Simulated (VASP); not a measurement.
# CaCu2O3 (Pmmn) in VASP: single point with PBEsol

Aim: the single point of CaCu2O3 with PBEsol.

Everything below comes from runs of VASP 6.6.1. Logs are shortened: lines on timing, memory, paths and dates and some standing lists are left out, and cuts for length are marked.

## Step 1: The cell of the first run

The structure is orthorhombic, space group Pmmn (No. 59). Conventional cell: a = 4.138 Å, b = 9.918 Å, c = 3.494 Å, α = 90.00°, β = 90.00°, γ = 90.00°. Ca (site symmetry mm2) has 6 O at 2.24 to 2.43 Å within 3.0 Å. Cu (site symmetry m) has 4 O at 1.84 to 2.07 Å within 2.4 Å. Within 2.5 Å of O (site symmetry m) lie 3 Cu at 1.86 to 2.07 Å and 2 Ca at 2.36 to 2.43 Å. Within 2.4 Å of O (site symmetry mm2) lie 2 Cu at 1.84 Å and 2 Ca at 2.24 Å.

## Step 2: Single point, PBEsol

File INCAR:

```
PREC = Accurate ; ENCUT = 520
EDIFF = 1E-7 ; ISMEAR = -1
SIGMA = 0.1 ; LREAL = F
LASPH = T ; NELM = 60
ALGO = Normal ; ISIF = 2
LWAVE = F ; LCHARG = T
GGA = PS ; LELF = T
LVHAR = T ; NBANDS = 62
```

File KPOINTS:

```
Automatic mesh
0
Gamma
  6 3 7
```

File POSCAR:

```
CaCu2O3
1.0
    4.1382263148      0.0000000000      0.0000000000
    0.0000000000      9.9176470075      0.0000000000
    0.0000000000      0.0000000000      3.4938309762
Ca Cu O
2 4 6
Direct
    0.0000000000      0.0000000000      0.6115146234
    0.5000000000      0.5000000000      0.3884853766
    0.5000000000      0.8356166012      0.1221604556
    0.5000000000      0.1643833988      0.1221604556
    0.0000000000      0.3356166012      0.8778395444
    0.0000000000      0.6643833988      0.8778395444
    0.0000000000      0.8351872084      0.0972311813
    0.0000000000      0.1648127916      0.0972311813
    0.5000000000      0.3351872084      0.9027688187
    0.5000000000      0.6648127916      0.9027688187
    0.5000000000      0.0000000000      0.3677118374
    0.0000000000      0.5000000000      0.6322881626
```

Potentials or basis: VASP PAW PBE potentials, release 64 (Ca_sv, Cu, O).

Command:

```sh
cat potpaw_PBE.64/Ca_sv/POTCAR potpaw_PBE.64/Cu/POTCAR potpaw_PBE.64/O/POTCAR > POTCAR
mpirun -np 1 vasp_std > vasp.out
```

OUTCAR:

```text
PREC = Accurate
   ENCUT = 520
   EDIFF = 1E-7
   ISMEAR = -1
   LREAL = F
   LASPH = T
   NELM = 60
   ISIF = 2
   GGA = PS

 ion  position               nearest neighbor table
   1  0.000  0.000  0.612-  11 2.24  11 2.24   7 2.36   8 2.36   8 2.43   7 2.43
   2  0.500  0.500  0.388-  12 2.24  12 2.24   9 2.36  10 2.36   9 2.43  10 2.43
   3  0.500  0.836  0.122-  11 1.84  10 1.86   7 2.07   7 2.07
   4  0.500  0.164  0.122-  11 1.84   9 1.86   8 2.07   8 2.07
   5  0.000  0.336  0.878-  12 1.84   8 1.86   9 2.07   9 2.07
   6  0.000  0.664  0.878-  12 1.84   7 1.86  10 2.07  10 2.07
   7  0.000  0.835  0.097-   6 1.86   3 2.07   3 2.07   1 2.36   1 2.43
   8  0.000  0.165  0.097-   5 1.86   4 2.07   4 2.07   1 2.36   1 2.43
   9  0.500  0.335  0.903-   4 1.86   5 2.07   5 2.07   2 2.36   2 2.43
  10  0.500  0.665  0.903-   3 1.86   6 2.07   6 2.07   2 2.36   2 2.43
  11  0.500  0.000  0.368-   3 1.84   4 1.84   1 2.24   1 2.24
  12  0.000  0.500  0.632-   5 1.84   6 1.84   2 2.24   2 2.24

  LATTYP: Found a simple orthorhombic cell.
 ALAT       =     3.4938309762
 B/A-ratio  =     1.1844380404
 C/A-ratio  =     2.8386167147

  Lattice vectors:

 A1 = (   0.0000000000,   0.0000000000,   3.4938309762)
 A2 = (   4.1382263148,   0.0000000000,   0.0000000000)
 A3 = (   0.0000000000,   9.9176470075,   0.0000000000)

Analysis of symmetry for initial positions (statically):
=====================================================================
 Subroutine PRICEL returns:
 Original cell was already a primitive cell.

 Routine SETGRP: Setting up the symmetry group for a
 simple orthorhombic supercell.

 Subroutine GETGRP returns: Found  8 space group operations
 (whereof  4 operations were pure point group operations)
 out of a pool of  8 trial point group operations.

The static configuration has the point symmetry C_2v.
 The point group associated with its full space group is D_2h.

Analysis of symmetry for dynamics (positions and initial velocities):
=====================================================================
 Subroutine PRICEL returns:
 Original cell was already a primitive cell.

 Routine SETGRP: Setting up the symmetry group for a
 simple orthorhombic supercell.

 Subroutine GETGRP returns: Found  8 space group operations
 (whereof  4 operations were pure point group operations)
 out of a pool of  8 trial point group operations.

The dynamic configuration has the point symmetry C_2v.
 The point group associated with its full space group is D_2h.

 Subroutine INISYM returns: Found  8 space group operations
 (whereof  4 operations are pure point group operations),
 and found     1 'primitive' translations

----------------------------------------------------------------------------------------

                                     Primitive cell

  volume of cell :     143.3920

  direct lattice vectors                    reciprocal lattice vectors
     4.138226315  0.000000000  0.000000000     0.241649423  0.000000000  0.000000000
     0.000000000  9.917647007  0.000000000     0.000000000  0.100830368  0.000000000
     0.000000000  0.000000000  3.493830976     0.000000000  0.000000000  0.286218769

  length of vectors
     4.138226315  9.917647007  3.493830976     0.241649423  0.100830368  0.286218769

  position of ions in fractional coordinates (direct lattice)
     0.000000000  0.000000000  0.611514623
     0.500000000  0.500000000  0.388485377
     0.500000000  0.835616601  0.122160456
     0.500000000  0.164383399  0.122160456
     0.000000000  0.335616601  0.877839544
     0.000000000  0.664383399  0.877839544
     0.000000000  0.835187208  0.097231181
     0.000000000  0.164812792  0.097231181
     0.500000000  0.335187208  0.902768819
     0.500000000  0.664812792  0.902768819
     0.500000000  0.000000000  0.367711837
     0.000000000  0.500000000  0.632288163

  ion indices of the primitive-cell ions
   primitive index   ion index
                 1           1
                 2           2
                 3           3
                 4           4
                 5           5
                 6           6
                 7           7
                 8           8
                 9           9
                10          10
                11          11
                12          12

----------------------------------------------------------------------------------------

 KPOINTS: Automatic mesh

Automatic generation of k-mesh.
 Grid dimensions read from file:
 generate k-points for:    6    3    7

 Generating k-lattice:

  Cartesian coordinates                     Fractional coordinates (reciprocal lattice)
     0.040274904  0.000000000  0.000000000     0.166666667  0.000000000  0.000000000
     0.000000000  0.033610123  0.000000000     0.000000000  0.333333333  0.000000000
     0.000000000  0.000000000  0.040888396     0.000000000  0.000000000  0.142857143

  Length of vectors
     0.040274904  0.033610123  0.040888396

  Shift w.r.t. Gamma in fractional coordinates (k-lattice)
     0.000000000  0.000000000  0.000000000

 Subroutine IBZKPT returns following result:
 ===========================================

 Found     32 irreducible k-points:

 Following reciprocal coordinates:
            Coordinates               Weight
  0.000000  0.000000  0.000000      1.000000
  0.166667  0.000000  0.000000      2.000000
  0.333333  0.000000  0.000000      2.000000
  0.500000  0.000000  0.000000      1.000000
  0.000000  0.333333  0.000000      2.000000
  0.166667  0.333333  0.000000      4.000000
[... 16 lines left out ...]
  0.333333  0.333333  0.285714      8.000000
  0.500000  0.333333  0.285714      4.000000
 [... further k-points ...]
   k-points           NKPTS =     32   k-points in BZ     NKDIM =     32   number of bands    NBANDS=     62
   number of dos      NEDOS =    301   number of ions     NIONS =     12
   total plane-waves  NPLWV =  71680
   dimension x,y,z NGX =    32 NGY =   80 NGZ =   28
   dimension x,y,z NGXF=    64 NGYF=  160 NGZF=   56
   ions per type =               2   4   6
   NGX,Y,Z   is equivalent  to a cutoff of  12.86, 13.41, 13.32 a.u.
   NGXF,Y,Z  is equivalent  to a cutoff of  25.71, 26.82, 26.65 a.u.
 SYSTEM =  unknown system
   PREC   = accura    normal or accurate (medium, high low for compatibility)
   ISTART =      0    job   : 0-new  1-cont  2-samecut
   ICHARG =      2    charge: 1-file 2-atom 10-const
   ISPIN  =      1    spin polarized calculation?
   LNONCOLLINEAR =      F non collinear calculations
   LSORBIT =      F    spin-orbit coupling
   LASPH  =      T    aspherical Exc in radial PAW
   ENCUT  =  520.0 eV  38.22 Ry    6.18 a.u.   7.69 18.44  6.50*2*pi/ulx,y,z
   NELM   =     60;   NELMIN=  2; NELMDL= -5     # of ELM steps
   EDIFF  = 0.1E-06   stopping-criterion for ELM
   LREAL  =      F    real-space projection
   EDIFFG = 0.1E-05   stopping-criterion for IOM
   NSW    =      0    number of steps for IOM
   IBRION =     -1    ionic relax: 0-MD 1-quasi-New 2-CG
   NFREE  =      0    steps in history (QN), initial steepest desc. (CG)
   ISIF   =      2    stress and relaxation
   ISYM   =      2    0-nonsym 1-usesym 2-fastsym
   POTIM  = 0.5000    time-step for ionic-motion
   TEBEG  =    0.0;   TEEND  =   0.0 temperature during run
   PSTRESS=    0.0 pullay stress
   NELECT =     100.0000    total number of electrons
   NUPDOWN=      -1.0000    fix difference up-down
   EMIN   =  10.00;   EMAX   =-10.00  energy-range for DOS
   EFERMI =   0.00;   METHOD = LEGACY
   ISMEAR =    -1;   SIGMA  =   0.10  broadening in eV -4-tet -1-fermi 0-gaus
   EFERMI_NEDOS =   21; number of points for ismear=-14 and -15
   IALGO  =     38    algorithm
   IMIX   =      4    mixing-type and parameters
     AMIX     =   0.40;   BMIX     =  1.00
     AMIX_MAG =   1.60;   BMIX_MAG =  1.00
  volume/ion in A,a.u.               =      11.95        80.64
  Fermi-wavevector in a.u.,A,eV,Ry     =   1.451777  2.743461 28.676406  2.107656
  Thomas-Fermi vector in A             =   2.569235
   LORBIT       =      0    0 simple, 1 ext, 2 COOP (PROOUT), +10 PAW based schemes
   GGA     = PS    functional components
   LHFCALC =     F    Hartree Fock is set to
   AEXX    =    0.0000 exact exchange contribution
   IVDW    =     0    specifies the selected vdW correction
   LEPSILON=     F    determine dielectric tensor
   LRPA    =     F    only Hartree local field effects (RPA)
 non-spin polarized calculation
  energy-cutoff  :      520.00
  volume of cell :      143.39
 maximum number of plane-waves:      3896
 NGX is ok and might be reduce to    32
   NGX = 15   NGY = 37   NGZ = 13

 number of electron     100.0000012 magnetization

 Free energy of the ion-electron system (eV)
  ---------------------------------------------------
  ext. energy  EPLUGINS =         0.00000000
  ---------------------------------------------------
  free energy    TOTEN  =       -69.59439083 eV

  energy without entropy =      -69.52023530  energy(sigma->0) =      -69.55731307

 E-fermi :   4.1789     XC(G=0): -11.2398

 val. band max:        4.0638334911   @ k =   0.1667   0.0000   0.4286
 cond. band min:       4.3742125074   @ k =   0.3333   0.0000   0.1429
 fundamental gap:      0.3103790163
 Fermi energy:         4.1788676166

 k-point     1 :       0.0000    0.0000    0.0000
  band No.  band energies     occupation
      1     -34.3819      2.00000
      2     -34.3816      2.00000
      3     -16.0684      2.00000
      4     -15.9377      2.00000
      5     -15.6257      2.00000
      6     -15.6250      2.00000
[... 54 lines left out ...]
     61      11.2592      0.00000
     62      11.3212      0.00000

 k-point     2 :       0.1667    0.0000    0.0000
  band No.  band energies     occupation
      1     -34.3801      2.00000
      2     -34.3799      2.00000
      3     -16.0490      2.00000
      4     -15.9370      2.00000
      5     -15.9086      2.00000
      6     -15.9022      2.00000
[... 54 lines left out ...]
     61      11.1177      0.00000
     62      11.3888      0.00000

 k-point     3 :       0.3333    0.0000    0.0000
  band No.  band energies     occupation
      1     -34.3767      2.00000
      2     -34.3766      2.00000
      3     -16.2249      2.00000
      4     -16.2190      2.00000
      5     -16.0046      2.00000
      6     -15.9414      2.00000
[... 1354 lines left out ...]
     61      11.0439      0.00000
     62      11.4068      0.00000

 k-point    24 :       0.5000    0.3333    0.2857
  band No.  band energies     occupation
      1     -34.3581      2.00000
      2     -34.3581      2.00000
      3     -16.2622      2.00000
      4     -16.2622      2.00000
      5     -15.9140      2.00000
      6     -15.9140      2.00000
[... 54 lines left out ...]
     61      11.1063      0.00000
     62      11.1064      0.00000

 [... further k-points ...]

------------------------ aborting loop because EDIFF is reached ----------------------------------------

  FORCE on cell =-STRESS in cart. coord.  units (eV):
  Direction    XX          YY          ZZ          XY          YZ          ZX
  --------------------------------------------------------------------------------------
  -------------------------------------------------------------------------------------
  Total       -1.1113404      1.5648471      1.7987261      0.0000000      0.0000000      0.0000000
  in kB      -12.4174641     17.4846807     20.0979070      0.0000000      0.0000000      0.0000000
  external PRESSURE =       8.3883745 kB  Pullay stress =       0.0000000 kB

 VOLUME and BASIS-vectors are now :
 -----------------------------------------------------------------------------
  energy-cutoff  :      520.00
  volume of cell :      143.39
      direct lattice vectors                 reciprocal lattice vectors
     4.138226315  0.000000000  0.000000000     0.241649423  0.000000000  0.000000000
     0.000000000  9.917647007  0.000000000     0.000000000  0.100830368  0.000000000
     0.000000000  0.000000000  3.493830976     0.000000000  0.000000000  0.286218769

 POSITION                                       TOTAL-FORCE (eV/Angst)
 -----------------------------------------------------------------------------------
      0.00000      0.00000      2.13653         0.000000      0.000000      0.016220
      2.06911      4.95882      1.35730         0.000000      0.000000     -0.016220
      2.06911      8.28735      0.42681         0.000000     -0.010564      0.005817
      2.06911      1.63030      0.42681         0.000000      0.010564      0.005817
      0.00000      3.32853      3.06702        -0.000000     -0.010564     -0.005817
      0.00000      6.58912      3.06702        -0.000000      0.010564     -0.005817
      0.00000      8.28309      0.33971        -0.000000      0.033634      0.038159
      0.00000      1.63456      0.33971        -0.000000     -0.033634      0.038159
      2.06911      3.32427      3.15412         0.000000      0.033634     -0.038159
      2.06911      6.59338      3.15412         0.000000     -0.033634     -0.038159
      2.06911      0.00000      1.28472         0.000000      0.000000      0.034103
      0.00000      4.95882      2.20911         0.000000      0.000000     -0.034103
 -----------------------------------------------------------------------------------
    total drift:                                0.000000      0.000000      0.000000

  FREE ENERGIE OF THE ION-ELECTRON SYSTEM (eV)
  ---------------------------------------------------
  free  energy   TOTEN  =       -69.5943908269 eV

  energy  without entropy=      -69.5202353042  energy(sigma->0) =      -69.55731307
```

It took 4.7 min on 1 thread of Intel Xeon Platinum 8488C (Sapphire Rapids), shared host; peak memory 0.39 GiB.

What came out:

```yaml
Free_energy: -69.5944 eV
Pressure: 0.8 GPa
Largest_force: 0.051 eV/Å
Band_gap_on_the_k_mesh: zero (bands 50 and 51 overlap by 1.59 eV)
```

Forces in eV/Å, atoms in the order of the input:
```
Ca   0.000  0.000  0.016
Ca   0.000  0.000 -0.016
Cu   0.000 -0.011  0.006
Cu   0.000  0.011  0.006
Cu   0.000 -0.011 -0.006
Cu   0.000  0.011 -0.006
O    0.000  0.034  0.038
O    0.000 -0.034  0.038
O    0.000  0.034 -0.038
O    0.000 -0.034 -0.038
O    0.000  0.000  0.034
O    0.000  0.000 -0.034
```

Caveat: the PAW data sets were made with another functional, which shifts forces and pressure a little; semilocal functionals often make such compounds metallic where correlation or magnetic order opens a gap, which also shifts bond lengths. With open d or f shells a metallic result of PBEsol can be an artefact of self-interaction; +U or a hybrid may open a gap.

The gap in the log of VASP goes by the Fermi energy; the results here count the filled bands.